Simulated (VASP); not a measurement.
# InAg (Cmmm) in VASP: single point with PBEsol

Aim: the single point of InAg with PBEsol.

Program: VASP 6.6.1. These are calculated values, not measurements. Logs are shortened: lines on timing, memory, paths and dates and some standing lists are left out, and cuts for length are marked.

### Step 1. The cell of the first run

The structure is orthorhombic, space group Cmmm (No. 65). The conventional cell has a = 6.849 Å, b = 6.849 Å, c = 3.424 Å, α = 90.00°, β = 90.00°, γ = 90.00°. Within 3.7 Å of In (site symmetry m2m) lie 5 In at 2.79 to 3.48 Å and 8 Ag at 2.94 to 3.09 Å. Ag (site symmetry 2mm) has 1 Ag at 2.52 Å and 8 In at 2.94 to 3.09 Å within 3.3 Å.

### Step 2. Single point, PBEsol (mode frozen in, largest shift 0.45 Å)

INCAR

```
SYSTEM = InAg
  ALGO = Fast
  EDIFF = 1E-6
  ENCUT = 520
  GGA = PS
  ISIF = 2
  ISMEAR = 1
  LASPH = .TRUE.
  LCHARG = .TRUE.
  LELF = .TRUE.
  LREAL = .FALSE.
  LVHAR = .TRUE.
  LWAVE = .FALSE.
  NBANDS = 32
  NELM = 100
  PREC = Accurate
  SIGMA = 0.2
```

KPOINTS

```
k-points
0
G
  12 10 10
  0 0 0
```

POSCAR

```
InAg
1.0
   -3.4242816456      0.0000000000      0.0000000000
    0.0000000000     -3.4242816456     -3.4242816456
    0.0000000000     -3.4242816456      3.4242816456
In Ag
2 2
Direct
    0.5000000000      0.0464783897      0.5464783897
    0.5000000000      0.4535216103     -0.0464783897
    1.0000000000      0.5657072120      0.4342927880
    1.0000000000     -0.0657072120      0.0657072120
```

Potentials or basis: VASP PAW PBE potentials, release 64 (In_d, Ag).

Started as:

```bash
$ cat potpaw_PBE.64/In_d/POTCAR potpaw_PBE.64/Ag/POTCAR > POTCAR
$ mpirun -np 1 vasp_std > vasp.out
```

OUTCAR:

```text
SYSTEM = InAg
   EDIFF = 1E-6
   ENCUT = 520
   GGA = PS
   ISIF = 2
   ISMEAR = 1
   LASPH = .TRUE.
   LREAL = .FALSE.
   NELM = 100
   PREC = Accurate

 ion  position               nearest neighbor table
   1  0.500  0.046  0.546-   2 2.79   3 2.94   4 2.94   3 2.94   4 2.94   3 3.09   4 3.09   4 3.09
                             3 3.09   2 3.48   2 3.48
   2  0.500  0.454  0.954-   1 2.79   3 2.94   4 2.94   3 2.94   4 2.94   3 3.09   4 3.09   3 3.09
                             4 3.09   1 3.48   1 3.48
   3  0.000  0.566  0.434-   4 2.52   2 2.94   1 2.94   1 2.94   2 2.94   2 3.09   2 3.09   1 3.09
                             1 3.09   4 3.54   4 3.54
   4  0.000  0.934  0.066-   3 2.52   2 2.94   1 2.94   1 2.94   2 2.94   2 3.09   2 3.09   1 3.09
                             1 3.09   3 3.54   3 3.54

  LATTYP: Found a simple tetragonal cell.
 ALAT       =     4.8426655446
 C/A-ratio  =     0.7071067812

  Lattice vectors:

 A1 = (   0.0000000000,  -3.4242816456,  -3.4242816456)
 A2 = (   0.0000000000,  -3.4242816456,   3.4242816456)
 A3 = (  -3.4242816456,   0.0000000000,   0.0000000000)

Analysis of symmetry for initial positions (statically):
=====================================================================
 Subroutine PRICEL returns:
 Original cell was already a primitive cell.

 Routine SETGRP: Setting up the symmetry group for a
 simple tetragonal supercell.

 Subroutine GETGRP returns: Found  8 space group operations
 (whereof  4 operations were pure point group operations)
 out of a pool of 16 trial point group operations.

The static configuration has the point symmetry C_2v.
 The point group associated with its full space group is D_2h.

Analysis of symmetry for dynamics (positions and initial velocities):
=====================================================================
 Subroutine PRICEL returns:
 Original cell was already a primitive cell.

 Routine SETGRP: Setting up the symmetry group for a
 simple tetragonal supercell.

 Subroutine GETGRP returns: Found  8 space group operations
 (whereof  4 operations were pure point group operations)
 out of a pool of 16 trial point group operations.

The dynamic configuration has the point symmetry C_2v.
 The point group associated with its full space group is D_2h.

 Subroutine INISYM returns: Found  8 space group operations
 (whereof  4 operations are pure point group operations),
 and found     1 'primitive' translations

----------------------------------------------------------------------------------------

                                     Primitive cell

  volume of cell :      80.3042

  direct lattice vectors                    reciprocal lattice vectors
    -3.424281646  0.000000000  0.000000000    -0.292032053  0.000000000  0.000000000
     0.000000000 -3.424281646 -3.424281646     0.000000000 -0.146016027 -0.146016027
     0.000000000 -3.424281646  3.424281646     0.000000000 -0.146016027  0.146016027

  length of vectors
     3.424281646  4.842665545  4.842665545     0.292032053  0.206497845  0.206497845

  position of ions in fractional coordinates (direct lattice)
     0.500000000  0.046478390  0.546478390
     0.500000000  0.453521610  0.953521610
     0.000000000  0.565707212  0.434292788
     0.000000000  0.934292788  0.065707212

  ion indices of the primitive-cell ions
   primitive index   ion index
                 1           1
                 2           2
                 3           3
                 4           4

----------------------------------------------------------------------------------------

 KPOINTS: k-points

Automatic generation of k-mesh.
 Grid dimensions read from file:
 generate k-points for:   12   10   10

 Generating k-lattice:

  Cartesian coordinates                     Fractional coordinates (reciprocal lattice)
    -0.024336004  0.000000000  0.000000000     0.083333333  0.000000000  0.000000000
     0.000000000 -0.014601603 -0.014601603     0.000000000  0.100000000  0.000000000
     0.000000000 -0.014601603  0.014601603     0.000000000  0.000000000  0.100000000

  Length of vectors
     0.024336004  0.020649785  0.020649785

  Shift w.r.t. Gamma in fractional coordinates (k-lattice)
     0.000000000  0.000000000  0.000000000

 Subroutine IBZKPT returns following result:
 ===========================================

 Found    217 irreducible k-points:

 Following reciprocal coordinates:
            Coordinates               Weight
  0.000000  0.000000  0.000000      1.000000
  0.083333  0.000000  0.000000      2.000000
  0.166667  0.000000  0.000000      2.000000
  0.250000  0.000000  0.000000      2.000000
  0.333333  0.000000  0.000000      2.000000
  0.416667  0.000000  0.000000      2.000000
[... 16 lines left out ...]
  0.083333  0.300000  0.000000      8.000000
  0.166667  0.300000  0.000000      8.000000
 [... further k-points ...]
   k-points           NKPTS =    217   k-points in BZ     NKDIM =    217   number of bands    NBANDS=     32
   number of dos      NEDOS =    301   number of ions     NIONS =      4
   total plane-waves  NPLWV =  36288
   dimension x,y,z NGX =    28 NGY =   36 NGZ =   36
   dimension x,y,z NGXF=    56 NGYF=   72 NGZF=   72
   ions per type =               2   2
   NGX,Y,Z   is equivalent  to a cutoff of  13.59, 12.36, 12.36 a.u.
   NGXF,Y,Z  is equivalent  to a cutoff of  27.19, 24.72, 24.72 a.u.
 SYSTEM =  InAg
   PREC   = accura    normal or accurate (medium, high low for compatibility)
   ISTART =      0    job   : 0-new  1-cont  2-samecut
   ICHARG =      2    charge: 1-file 2-atom 10-const
   ISPIN  =      1    spin polarized calculation?
   LNONCOLLINEAR =      F non collinear calculations
   LSORBIT =      F    spin-orbit coupling
   LASPH  =      T    aspherical Exc in radial PAW
   ENCUT  =  520.0 eV  38.22 Ry    6.18 a.u.   6.37  9.00  9.00*2*pi/ulx,y,z
   NELM   =    100;   NELMIN=  2; NELMDL= -5     # of ELM steps
   EDIFF  = 0.1E-05   stopping-criterion for ELM
   LREAL  =      F    real-space projection
   EDIFFG = 0.1E-04   stopping-criterion for IOM
   NSW    =      0    number of steps for IOM
   IBRION =     -1    ionic relax: 0-MD 1-quasi-New 2-CG
   NFREE  =      0    steps in history (QN), initial steepest desc. (CG)
   ISIF   =      2    stress and relaxation
   ISYM   =      2    0-nonsym 1-usesym 2-fastsym
   POTIM  = 0.5000    time-step for ionic-motion
   TEBEG  =    0.0;   TEEND  =   0.0 temperature during run
   PSTRESS=    0.0 pullay stress
   NELECT =      48.0000    total number of electrons
   NUPDOWN=      -1.0000    fix difference up-down
   EMIN   =  10.00;   EMAX   =-10.00  energy-range for DOS
   EFERMI =   0.00;   METHOD = LEGACY
   ISMEAR =     1;   SIGMA  =   0.20  broadening in eV -4-tet -1-fermi 0-gaus
   EFERMI_NEDOS =   21; number of points for ismear=-14 and -15
   IALGO  =     68    algorithm
   IMIX   =      4    mixing-type and parameters
     AMIX     =   0.40;   BMIX     =  1.00
     AMIX_MAG =   1.60;   BMIX_MAG =  1.00
  volume/ion in A,a.u.               =      20.08       135.48
  Fermi-wavevector in a.u.,A,eV,Ry     =   1.379037  2.606001 25.874767  1.901742
  Thomas-Fermi vector in A             =   2.504043
   LORBIT       =      0    0 simple, 1 ext, 2 COOP (PROOUT), +10 PAW based schemes
   GGA     = PS    functional components
   LHFCALC =     F    Hartree Fock is set to
   AEXX    =    0.0000 exact exchange contribution
   IVDW    =     0    specifies the selected vdW correction
   LEPSILON=     F    determine dielectric tensor
   LRPA    =     F    only Hartree local field effects (RPA)
 non-spin polarized calculation
 RMM-DIIS sequential band-by-band and
 Methfessel and Paxton  Order N= 1 SIGMA  =   0.20
  energy-cutoff  :      520.00
  volume of cell :       80.30
 maximum number of plane-waves:      2216
 NGX is ok and might be reduce to    28
   NGX = 13   NGY = 19   NGZ = 19

 number of electron      48.0000001 magnetization

 Free energy of the ion-electron system (eV)
  ---------------------------------------------------
  ext. energy  EPLUGINS =         0.00000000
  ---------------------------------------------------
  free energy    TOTEN  =       -12.24630626 eV

  energy without entropy =      -12.24598627  energy(sigma->0) =      -12.24619960

 E-fermi :   8.8098     XC(G=0): -11.5998

 val. band max:        8.7988257139   @ k =   0.0833   0.2000   0.1000
 cond. band min:       8.8165792559   @ k =   0.2500   0.3000   0.0000
 fundamental gap:      0.0177535420
 Fermi energy:         8.8097912522

 k-point     1 :       0.0000    0.0000    0.0000
  band No.  band energies     occupation
      1      -6.2081      2.00000
      2      -6.0238      2.00000
      3      -5.9892      2.00000
      4      -5.9057      2.00000
      5      -5.8373      2.00000
      6      -5.7787      2.00000
[... 24 lines left out ...]
     31      17.0016      0.00000
     32      17.3441      0.00000

 k-point     2 :       0.0833    0.0000    0.0000
  band No.  band energies     occupation
      1      -6.2032      2.00000
      2      -6.0209      2.00000
      3      -5.9773      2.00000
      4      -5.9138      2.00000
      5      -5.8192      2.00000
      6      -5.7859      2.00000
[... 24 lines left out ...]
     31      16.5567      0.00000
     32      17.6418      0.00000

 k-point     3 :       0.1667    0.0000    0.0000
  band No.  band energies     occupation
      1      -6.1915      2.00000
      2      -6.0133      2.00000
      3      -5.9477      2.00000
      4      -5.9314      2.00000
      5      -5.8054      2.00000
      6      -5.7704      2.00000
[... 24 lines left out ...]
     31      15.9513      0.00000
     32      17.2679      0.00000

 k-point     4 :       0.2500    0.0000    0.0000
  band No.  band energies     occupation
      1      -6.1784      2.00000
      2      -6.0028      2.00000
      3      -5.9691      2.00000
      4      -5.8905      2.00000
      5      -5.8317      2.00000
      6      -5.7774      2.00000
[... 24 lines left out ...]
     31      15.6991      0.00000
     32      15.7524      0.00000

 k-point     5 :       0.3333    0.0000    0.0000
  band No.  band energies     occupation
      1      -6.1675      2.00000
      2      -5.9996      2.00000
      3      -5.9924      2.00000
      4      -5.8579      2.00000
      5      -5.8387      2.00000
      6      -5.8011      2.00000
[... 584 lines left out ...]
     31      14.4763      0.00000
     32      15.0225      0.00000

 k-point    22 :       0.0000    0.3000    0.0000
  band No.  band energies     occupation
      1      -6.1747      2.00000
      2      -5.9959      2.00000
      3      -5.9345      2.00000
      4      -5.8993      2.00000
      5      -5.8579      2.00000
      6      -5.7729      2.00000
[... 24 lines left out ...]
     31      18.2355      0.00000
     32      18.7780      0.00000

 k-point    23 :       0.0833    0.3000    0.0000
  band No.  band energies     occupation
      1      -6.1694      2.00000
      2      -5.9916      2.00000
      3      -5.9261      2.00000
      4      -5.9073      2.00000
      5      -5.8412      2.00000
      6      -5.7804      2.00000
[... 24 lines left out ...]
     31      18.5980      0.00000
     32      18.8790      0.00000

 k-point    24 :       0.1667    0.3000    0.0000
  band No.  band energies     occupation
      1      -6.1567      2.00000
      2      -5.9830      2.00000
      3      -5.9336      2.00000
      4      -5.8944      2.00000
      5      -5.8016      2.00000
      6      -5.7965      2.00000
[... 24 lines left out ...]
     31      17.6494      0.00000
     32      18.6599      0.00000

 [... further k-points ...]
[... 5 lines left out ...]
  --------------------------------------------------------------------------------------
  -------------------------------------------------------------------------------------
  Total       -1.2078524      1.1078921      3.4988341      0.0000000      0.0000000      0.0000000
  in kB      -24.0982791     22.1039355     69.8064423      0.0000000      0.0000000      0.0000000
  external PRESSURE =      22.6040329 kB  Pullay stress =       0.0000000 kB

 VOLUME and BASIS-vectors are now :
 -----------------------------------------------------------------------------
  energy-cutoff  :      520.00
  volume of cell :       80.30
      direct lattice vectors                 reciprocal lattice vectors
    -3.424281646  0.000000000  0.000000000    -0.292032053  0.000000000  0.000000000
     0.000000000 -3.424281646 -3.424281646     0.000000000 -0.146016027 -0.146016027
     0.000000000 -3.424281646  3.424281646     0.000000000 -0.146016027  0.146016027

 POSITION                                       TOTAL-FORCE (eV/Angst)
 -----------------------------------------------------------------------------------
     -1.71214     -2.03045      1.71214         0.000000      0.511924      0.000000
     -1.71214     -4.81811      1.71214         0.000000     -0.511924      0.000000
      0.00000     -3.42428     -0.45000         0.000000      0.000000      1.405365
      0.00000     -3.42428     -2.97428         0.000000      0.000000     -1.405365
 -----------------------------------------------------------------------------------
    total drift:                               -0.000000     -0.000000      0.000000

  FREE ENERGIE OF THE ION-ELECTRON SYSTEM (eV)
  ---------------------------------------------------
  free  energy   TOTEN  =       -12.2463062610 eV

  energy  without entropy=      -12.2459862737  energy(sigma->0) =      -12.24619960
```

Wall time 5.5 min (1 thread of AMD EPYC 9R45 (Zen 5), shared host); peak memory 0.52 GiB.

What came out:

```yaml
Free_energy: -12.2463 eV
Pressure: 2.3 GPa
Largest_force: 1.405 eV/Å
Band_gap_on_the_k_mesh: zero (band 24 reaches 10.12 eV, above the bottom of band 25 at 7.21 eV)
```

Forces on the atoms (eV/Å):
```
In   0.000  0.512  0.000
In   0.000 -0.512  0.000
Ag   0.000  0.000  1.405
Ag   0.000  0.000 -1.405
```

Caveat: the cell differs from its parent crystal (mode frozen in, largest shift 0.45 Å); the PAW data sets were made with another functional, which shifts forces and pressure a little; spin-orbit coupling is left out, which moves the levels of the heavy elements.
